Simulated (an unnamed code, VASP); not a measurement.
## K2MgAl18Si28O85 (glassy 72SiO2-23Al2O3-3MgO-3K2O (mol %)): VASP beside the unnamed code

Aim: how closely do two programs agree when they are given the same cell, functional and k mesh? Of the first pair: The structure shown is the start of the unnamed-code relaxation below; VASP solves that cell, so the two are compared at the walk's first step.

Program: the unnamed code. Level of theory: plane waves, with VASP 6.6.1 beside it; PBE. Results are calculated unless marked as measured.

**1. Starting point**

The cell holds 134 atoms: 28 Si, 18 Al, 1 Mg, 2 K and 85 O. Its edges and angles: a = 12.110 Å, b = 11.943 Å, c = 12.218 Å, α = 91.0°, β = 88.6°, γ = 89.6°. As first built, before any earlier steps moved the atoms or strained the cell (in the runner's words): 134 atoms (28 Si, 18 Al, 1 Mg, 2 K, 85 O) placed at random at 2.47 g/cm^3, melted at 4000 K for 10 ps at fixed volume with the Morse and Coulomb pair potential with partial charges (Pedone, Malavasi, Menziani, Cormack and Segre, J. Phys. Chem. B 110, 11780 (2006)). Quenched from 4000 K to 300 K at 25 K/ps and fixed volume, held 10 ps at zero pressure, then minimised at fixed cell.

**2. The unnamed code: relaxation, PBE**

The unnamed code runs on its default PAW (the set named soft_2) files.

The two programs are compared at the cell with which this relaxation starts, whose forces are those of its first step.

File input.yaml:

```yaml
crystal:
  lattice:
    - [12.10919, 0.0438, 0.15039]
    - [0.04213, 11.94233, -0.10246]
    - [0.14937, -0.10096, 12.2164]
  atoms:
    - { symbol: Si, position: [0.46819, 0.37374, 0.74919] }
    - { symbol: Si, position: [0.90254, 0.34758, 0.66714] }
    - { symbol: Si, position: [0.60888, 0.16118, 0.18486] }
    - { symbol: Si, position: [0.33532, 0.45315, 0.54008] }
    - { symbol: Si, position: [0.3524, 0.93837, 0.91593] }
    - { symbol: Si, position: [0.0365, 0.76826, 0.67013] }
    - { symbol: Si, position: [0.83843, 0.6195, 0.91984] }
    - { symbol: Si, position: [0.45027, 0.94364, 0.56867] }
    - { symbol: Si, position: [0.61203, 0.81245, 0.06778] }
    - { symbol: Si, position: [0.70501, 0.19494, 0.94698] }
    - { symbol: Si, position: [0.84716, 0.89927, 0.41145] }
    - { symbol: Si, position: [0.37714, 0.44111, 0.9744] }
    - { symbol: Si, position: [0.95332, 0.11232, 0.96108] }
    - { symbol: Si, position: [0.08556, 0.64351, 0.3013] }
    - { symbol: Si, position: [0.78749, 0.50616, 0.14139] }
    - { symbol: Si, position: [0.02285, 0.29655, 0.31183] }
    - { symbol: Si, position: [0.43859, 0.9637, 0.15807] }
    - { symbol: Si, position: [0.20153, 0.94038, 0.57963] }
    - { symbol: Si, position: [0.218, 0.75237, 0.01261] }
    - { symbol: Si, position: [0.27221, 0.27291, 0.35773] }
    - { symbol: Si, position: [0.46618, 0.60014, 0.36301] }
    - { symbol: Si, position: [0.93406, 0.97165, 0.78204] }
    - { symbol: Si, position: [0.07807, 0.55019, 0.90447] }
    - { symbol: Si, position: [0.62999, 0.30233, 0.39265] }
    - { symbol: Si, position: [0.03629, 0.91803, 0.10506] }
    - { symbol: Si, position: [0.56255, 0.17857, 0.6023] }
    - { symbol: Si, position: [0.59365, 0.77519, 0.69906] }
    - { symbol: Si, position: [0.70542, 0.41983, 0.80655] }
    - { symbol: Al, position: [0.71071, 0.5607, 0.37737] }
    - { symbol: Al, position: [0.20822, 0.42876, 0.17499] }
[... 98 atom lines left out ...]
    - { symbol: O, position: [0.63992, 0.4357, 0.39622] }
    - { symbol: O, position: [0.13101, 0.47099, 0.80254] }
    - { symbol: O, position: [0.493, 0.71852, 0.76727] }
    - { symbol: O, position: [0.65308, 0.10641, 0.8631] }
    - { symbol: O, position: [0.16487, 0.04754, 0.65394] }
    - { symbol: O, position: [0.67461, 0.68395, 0.6422] }
kpoints:
  mp_grid: { grid: [1, 1, 1] }
hamiltonian:
  xc: pbe
scf:
  occupations: { method: gaussian, width: 0.025 }
output:
  forces: true
  eigenvalues: true
  stress: true
relax:
  f_tol: 0.05
  max_steps: 70
```

The run is started by

```bash
$ dft run input.yaml --threads 4 --pin off --max-ram 8192MiB --backend cpu --events-out ev --progress --plain --runs-dir out
```

Numbers of over 12 decimals in the logs are rounded to 6 here.

The program printed:

```text
Warning: output.stress: scf.convergence.dr2_threshold = 1e-7 eV (the SCF's general default) is looser than the 1.08e-8 eV advised for a printed stress (1e-10 eV for each atom of the cell: 134, of which 108 are counted). What an SCF threshold leaves in a stress goes as its square root, and in the free energy as the threshold itself, and one threshold admits the most on a small cell: [figures from the program's tests c [...]
Engine: dft, x86_64-unknown-linux-gnu
Pseudopotentials: kind: paw
Pseudopotential: Si, paw, valence charge 4, recommended cutoff 420 eV (normal), Si.paw
Pseudopotential: Al, paw, valence charge 3, recommended cutoff 420 eV (normal), Al.paw
Pseudopotential: Mg, paw, valence charge 10, recommended cutoff 420 eV (normal), Mg.paw
Pseudopotential: K, paw, valence charge 9, recommended cutoff 420 eV (normal), K.paw
Pseudopotential: O, paw, valence charge 6, recommended cutoff 420 eV (normal), O.paw
Functional definition: PBE
  parameter kappa = 0.804
  parameter beta = 0.066725
  exchange = pbe_x(kappa = kappa, mu = beta*pi^2/3)
  correlation = pbe_c(beta = beta)
Crystal: 134 atoms, lattice volume = 1766.220 Å³
Basis set: ecut = 420 eV, 34521 PW (Γ), exchange–correlation on 162×160×180 points (8 copies of the dense FFT grid, shifted against one another)
Bands: 486, of which v1, the nominal top of the filled ones, is band 352 counted from 1 (351 counted from 0)
Symmetry: 1 space group operations
Space group: P1 (ITA 1), of the structure as read, at distance tolerance 1.2e-4 Å
k-points: 1
Non-local potential: Si, projectors of the file, l = 0: 2, l = 1: 2, l = 2: 2
Non-local potential: Al, projectors of the file, l = 0: 2, l = 1: 2, l = 2: 1
Non-local potential: Mg, projectors of the file, l = 0: 3, l = 1: 2, l = 2: 1
Non-local potential: K, projectors of the file, l = 0: 3, l = 1: 2, l = 2: 2
Non-local potential: O, projectors of the file, l = 0: 2, l = 1: 2, l = 2: 1
PAW form: soft (Blöchl's): semilocal exchange-correlation on the pseudo side does not see the compensation charge
PAW one-centre angular grid: Si, 110 points (default); XC on 64 Gauss nodes
PAW one-centre angular grid: Al, 110 points (default); XC on 64 Gauss nodes
PAW one-centre angular grid: Mg, 110 points (default); XC on 64 Gauss nodes
PAW one-centre angular grid: K, 110 points (default); XC on 64 Gauss nodes
PAW one-centre angular grid: O, 110 points (default); XC on 64 Gauss nodes
Initial density: superposition of atomic densities (neutral atoms: chi_scale 0, normalization atom), corrected by the library's trained network
Initial wavefunctions: pseudopotential atomic-orbital guess
Functional: x = pbe(κ = 0.804, μ = 0.219515), c = pbe(β = 0.066725)
SCF iter   1: F=—  HF=-80867.291231 eV  |F-HF|=—  |Δ(HF+E_count)|=         —  Δρ=1.82e-3  dr2=7.11e-2  ethr=1.77e-3  ⟨swp⟩=6.0  Hψ=2168  notcnv=0  defer=73
preconditioner: auto → Resta (q_TF=auto, 2.341 Å⁻¹)  ε∞=3.1  [insulator: Δε(μ)=4.192 eV  Ē_g=15.949 eV  σ=0.025 eV  W_gap=1.00  n_scr=386 (ndim 8)  ℏωp=23.2 eV  f_vac=0.128  D(μ)=0.00/eV (n_scr^D=0)  ε∞_Penn≈3.1]
SCF iter   2: F=—  HF=-80867.316494 eV  |F-HF|=—  |Δ(HF+E_count)|=   2.53e-2  Δρ=1.00e-3  dr2=2.00e-2  ethr=1.01e-5  ⟨swp⟩=2.0  Hψ=917  notcnv=0  defer=127
SCF iter   3: F=—  HF=-80867.323263 eV  |F-HF|=—  |Δ(HF+E_count)|=   6.77e-3  Δρ=5.01e-4  dr2=5.40e-3  ethr=2.84e-6  ⟨swp⟩=2.0  Hψ=632  notcnv=0  defer=127
SCF iter   4: F=—  HF=-80867.322847 eV  |F-HF|=—  |Δ(HF+E_count)|=   4.15e-4  Δρ=1.31e-4  dr2=4.58e-4  ethr=7.67e-7  ⟨swp⟩=2.0  Hψ=625  notcnv=0  defer=127
SCF iter   5: F=—  HF=-80867.322857 eV  |F-HF|=—  |Δ(HF+E_count)|=   9.81e-6  Δρ=5.93e-5  dr2=7.14e-5  ethr=6.51e-8  ⟨swp⟩=2.0  Hψ=837  notcnv=0  defer=127
SCF iter   6: F=-80867.322862 eV  HF=-80867.322877 eV  |F-HF|=1.49e-5  |Δ(HF+E_count)|=   2.04e-5  Δρ=4.16e-5  dr2=2.40e-5  ethr=8.88e-9  ⟨swp⟩=17.0  Hψ=2764  notcnv=0
SCF 1 converged in 6 iterations: F = -80867.322862 eV  dr2 = 2.40e-5
[...]
- { symbol: Si, position: [0.704370, 0.420942, 0.805823] }
    - { symbol: Al, position: [0.710962, 0.560740, 0.378446] }
    - { symbol: Al, position: [0.209933, 0.426497, 0.174863] }
    - { symbol: Al, position: [0.948922, 0.509238, 0.465727] }
    - { symbol: Al, position: [0.079344, 0.326552, 0.862353] }
    - { symbol: Al, position: [0.538245, 0.420018, 0.174880] }
    - { symbol: Al, position: [0.797157, 0.705535, 0.567645] }
    - { symbol: Al, position: [0.823895, 0.112724, 0.580776] }
    - { symbol: Al, position: [0.335015, 0.00655558, 0.374667] }
    - { symbol: Al, position: [0.107744, 0.523850, 0.667195] }
    - { symbol: Al, position: [0.852478, 0.746198, 0.197805] }
    - { symbol: Al, position: [0.302230, 0.767618, 0.253819] }
    - { symbol: Al, position: [0.809282, 0.858787, 0.986817] }
    - { symbol: Al, position: [0.447461, 0.693599, 0.898727] }
    - { symbol: Al, position: [0.163607, 0.090480, 0.794051] }
    - { symbol: Al, position: [0.816850, 0.142178, 0.326211] }
    - { symbol: Al, position: [0.986070, 0.350623, 0.077969] }
    - { symbol: Al, position: [0.095071, 0.886508, 0.357419] }
    - { symbol: Al, position: [0.610632, 0.968453, 0.860656] }
    - { symbol: Mg, position: [0.595628, 0.812881, 0.434863] }
    - { symbol: K, position: [0.139537, 0.253696, 0.589811] }
    - { symbol: K, position: [0.327804, 0.199672, 0.010575] }
    - { symbol: O, position: [0.392762, 0.363219, 0.860811] }
    - { symbol: O, position: [0.975701, 0.880617, 0.435414] }
    - { symbol: O, position: [0.812889, 0.857576, 0.291658] }
    - { symbol: O, position: [0.167110, 0.553224, 0.236394] }
    - { symbol: O, position: [0.865088, 0.394809, 0.140680] }
    - { symbol: O, position: [0.592782, 0.652770, 0.393708] }
    - { symbol: O, position: [0.00995679, 0.040396, 0.054412] }
    - { symbol: O, position: [0.170385, 0.757954, 0.325155] }
    - { symbol: O, position: [0.012791, 0.862748, 0.767819] }
    - { symbol: O, position: [0.074731, 0.939141, 0.227760] }
    - { symbol: O, position: [0.181186, 0.232005, 0.815246] }
    - { symbol: O, position: [0.017322, 0.238721, 0.980552] }
    - { symbol: O, position: [0.903934, 0.237805, 0.586009] }
    - { symbol: O, position: [0.048533, 0.439652, 0.979987] }
    - { symbol: O, position: [0.663053, 0.470018, 0.128326] }
    - { symbol: O, position: [0.047201, 0.604302, 0.422265] }
    - { symbol: O, position: [0.297949, 0.337156, 0.245980] }
    - { symbol: O, position: [0.787723, 0.592269, 0.253795] }
    - { symbol: O, position: [0.481385, 0.069258, 0.610293] }
    - { symbol: O, position: [0.322967, 0.336987, 0.466082] }
    - { symbol: O, position: [0.547226, 0.247175, 0.484337] }
    - { symbol: O, position: [0.663059, 0.915246, 0.990224] }
    - { symbol: O, position: [0.827246, 0.160783, 0.983925] }
    - { symbol: O, position: [0.961976, 0.600678, 0.868837] }
[...]
- { symbol: O, position: [0.402596, 0.548440, 0.471184] }
    - { symbol: O, position: [0.204481, 0.961915, 0.440871] }
    - { symbol: O, position: [0.640849, 0.436389, 0.396412] }
    - { symbol: O, position: [0.131151, 0.468760, 0.802263] }
    - { symbol: O, position: [0.494428, 0.719364, 0.767900] }
    - { symbol: O, position: [0.649164, 0.107105, 0.864068] }
    - { symbol: O, position: [0.160533, 0.046632, 0.653931] }
    - { symbol: O, position: [0.677702, 0.684560, 0.643966] }
```

Wall time 1.8 min (4 threads of Intel Xeon Platinum 8375C at 2.90GHz (Ice Lake), shared host); peak memory 2.7 GiB.

**3. VASP: single point, PBE, start cell, pair 1**

The same cell, functional, mesh and smearing now go to VASP, with its own data sets.

Lines of VASP's logs that name or quote its potential files are left out.

File INCAR:

```
SYSTEM = K2MgAl18Si28O85
PREC = Accurate
ENCUT = 520
EDIFF = 1E-06
NELM = 120
ISMEAR = 0
SIGMA = 0.025
LREAL = Auto
ALGO = Normal
GGA = PE
NBANDS = 441
LORBIT = 11
LWAVE = .FALSE.
LCHARG = .FALSE.
ISIF = 2
LASPH = .TRUE.
GGA_COMPAT = .FALSE.
EFERMI = MIDGAP
```

File POSCAR:

```
K2MgAl18Si28O85
1.0
   12.1091900000      0.0438000000      0.1503900000
    0.0421300000     11.9423300000     -0.1024600000
    0.1493700000     -0.1009600000     12.2164000000
Si Al Mg K O
28 18 1 2 85
Direct
    0.4681938336      0.3737403960      0.7491881217
    0.9025381004      0.3475807103      0.6671425637
    0.6088761157      0.1611825226      0.1848618154
    0.3353186740      0.4531476899      0.5400773499
    0.3523979881      0.9383710804      0.9159284542
    0.0364959447      0.7682635970      0.6701260325
    0.8384296117      0.6194975548      0.9198440040
    0.4502697931      0.9436425600      0.5686674914
    0.6120266958      0.8124491685      0.0677778107
    0.7050130769      0.1949391114      0.9469767317
    0.8471628303      0.8992662428      0.4114496907
    0.3771408145      0.4411079581      0.9744014369
    0.9533182136      0.1123210721      0.9610800965
    0.0855618176      0.6435068658      0.3012971147
    0.7874892368      0.5061560283      0.1413861891
    0.0228527480      0.2965486190      0.3118306168
    0.4385915068      0.9637021190      0.1580728482
    0.2015331489      0.9403769519      0.5796259497
    0.2180013492      0.7523677760      0.0126061998
    0.2722121562      0.2729109922      0.3577260465
    0.4661825745      0.6001367185      0.3630104459
    0.9340634298      0.9716481218      0.7820373651
    0.0780663346      0.5501937811      0.9044671473
    0.6299936726      0.3023319497      0.3926469486
    0.0362889660      0.9180300498      0.1050640010
    0.5625489176      0.1785722058      0.6022964848
    0.5936502161      0.7751900012      0.6990559340
    0.7054178160      0.4198286188      0.8065492170
    0.7107090058      0.5607004592      0.3773669691
    0.2082219076      0.4287560808      0.1749873822
[... 98 atom lines left out ...]
    0.6399239181      0.4357000587      0.3962217732
    0.1310064368      0.4709873537      0.8025404625
    0.4929992633      0.7185172584      0.7672699911
    0.6530821423      0.1064058408      0.8631008578
    0.1648680430      0.0475368229      0.6539386495
    0.6746083145      0.6839526513      0.6421960188
```

File KPOINTS:

```
Automatic mesh
0
Gamma
1 1 1
0 0 0
```

The projector-augmented-wave data sets are Si, Al, Mg, K_sv and O (PBE family, release 64).

The run is started by

```bash
$ export OMP_NUM_THREADS=3
$ mpirun -np 1 vasp_gam
```

The program printed:

```text
[banner, memory and clock lines left out]
running    1 mpi-ranks, on    1 nodes
[...]
Offloading initialized ...    1 GPUs detected
[...]
LDA part: xc-table for (Slater+PW92), standard interpolation
 POSCAR, INCAR and KPOINTS ok, starting setup
[...]
entering main loop
       N       E                     dE             d eps       ncg     rms          rms(c)
DAV:   1     0.638291419332E+04    0.63829E+04   -0.40883E+05   898   0.154E+03
DAV:   2    -0.565781270790E+03   -0.69487E+04   -0.67396E+04  1075   0.378E+02
DAV:   3    -0.114492802608E+04   -0.57915E+03   -0.57503E+03  1052   0.117E+02
DAV:   4    -0.115924671007E+04   -0.14319E+02   -0.14253E+02  1068   0.198E+01
[...]
DAV:  18    -0.101485625743E+04    0.74955E-05   -0.11828E-04  1052   0.259E-02    0.118E-02
DAV:  19    -0.101485625767E+04   -0.23973E-06   -0.21392E-05  1044   0.104E-02    0.777E-03
DAV:  20    -0.101485625763E+04    0.33848E-07   -0.67532E-06  1036   0.728E-03
   1 F= -.10148563E+04 E0= -.10148563E+04  d E =0.000000E+00
```

Parts of OUTCAR (step 3):

```text
  Total        3.9413954      1.7400367      1.1496740    -26.1733819      0.1100622      1.1564647
  in kB        3.5753273      1.5784259      1.0428948    -23.7424557      0.0998399      1.0490548
  external PRESSURE =       2.0655493 kB  Pullay stress =       0.0000000 kB

 POSITION                                       TOTAL-FORCE (eV/Angst)
 -----------------------------------------------------------------------------------
      5.79710      4.40820      9.18450         0.211208      0.306057      0.344376
     11.04330      4.12310      8.25020         0.188131      0.051938     -0.234921
[...]
11.81590      7.14930     10.69240        -0.226045      0.115398     -0.137218
      8.66830      1.19000      2.95250         0.500918     -0.186933      0.297788
     11.96770      5.43050      7.50540         0.007112     -0.084375      0.061900
     11.17170     10.14880      1.14730         0.123525      0.152904      0.019631
      9.13640      2.95620      4.96620         0.325617     -0.116209      0.129091
      3.52410      8.72360      1.43100         0.098506     -0.047299      0.187794
      8.41180      1.62640      7.58840         0.223375     -0.107098      0.026797
      1.43840      7.86090      8.59640         0.241064     -0.397312      0.137429
      4.96850      5.09470      7.98190        -0.040140      0.099281     -0.106668
     11.67530      4.70530      4.72790        -0.246787      0.342529      0.192964
      7.14350      5.29550      9.53490        -0.504883     -0.157458     -0.119960
[...]
-----------------------------------------------------------------------------------
    total drift:                                0.048122      0.009142     -0.003989

  FREE ENERGIE OF THE ION-ELECTRON SYSTEM (eV)
  ---------------------------------------------------
  free  energy   TOTEN  =     -1014.8562576323 eV

  energy  without entropy=    -1014.8562576323  energy(sigma->0) =    -1014.85625763

[... 3 further parts left out ...]
[key lines of the parts left out:]
E-fermi :   3.7663
```

The run ends at a pressure of 0.21 GPa, with forces up to 0.73 eV/Å.

**4. Comparison**

Known differences besides the potentials themselves: the data sets hold 704 valence electrons in the unnamed code (on its default PAW (the set named soft_2) files) and 696 in VASP; the cutoff is 420 eV in the unnamed code and 520 eV in VASP (PREC = Accurate, projectors in real space). Total energies have different zeros and are not compared.

Forces on 9 of the 134 atoms, those with the largest forces and the largest differences (eV/Å; atoms numbered as in POSCAR):

```tsv
atom	unnamed code x, y, z	VASP x, y, z
Si3	-0.518, -0.115, -0.227	-0.594, -0.102, -0.246
Si16	-0.159, -0.477, -0.368	-0.144, -0.493, -0.389
Si17	-0.287, 0.566, 0.183	-0.328, 0.590, 0.209
Si18	-0.407, -0.485, -0.170	-0.416, -0.495, -0.198
Si19	0.188, -0.557, -0.333	0.184, -0.588, -0.391
Si23	0.457, 0.079, 0.404	0.513, 0.110, 0.421
Si27	-0.258, 0.272, 0.531	-0.291, 0.263, 0.481
O74	0.437, -0.171, 0.252	0.501, -0.187, 0.298
O121	-0.061, 0.005, 0.080	0.023, 0.010, 0.064
```

The forces differ by 25 meV/Å r.m.s., which is 12.5 % of the r.m.s. force of 0.196 eV/Å (both taken over all components).

**5. The unnamed code: relaxation, PBE**

This run makes the geometry at which the two programs are then compared.

The structure compared here is the end of the unnamed-code relaxation.

This is the run of step 2 again, met here at its other cell.

(Continued in part 2 of 2.)

[Lines on the potential files, build, host, timing and source positions are cut from VASP's logs without a mark.]

[Logs are printed without paths, hosts, clocks, repeated set-up lines and the standing remarks that a program may print on its own settings, such as how far it seeks lower states.]

[Hosts, paths, dates, database ids (printed as entryN), source tags and the programs' standing remarks are cut or masked in the printed files.]

[VASP runs that did not converge can be left out without a line of their own.]
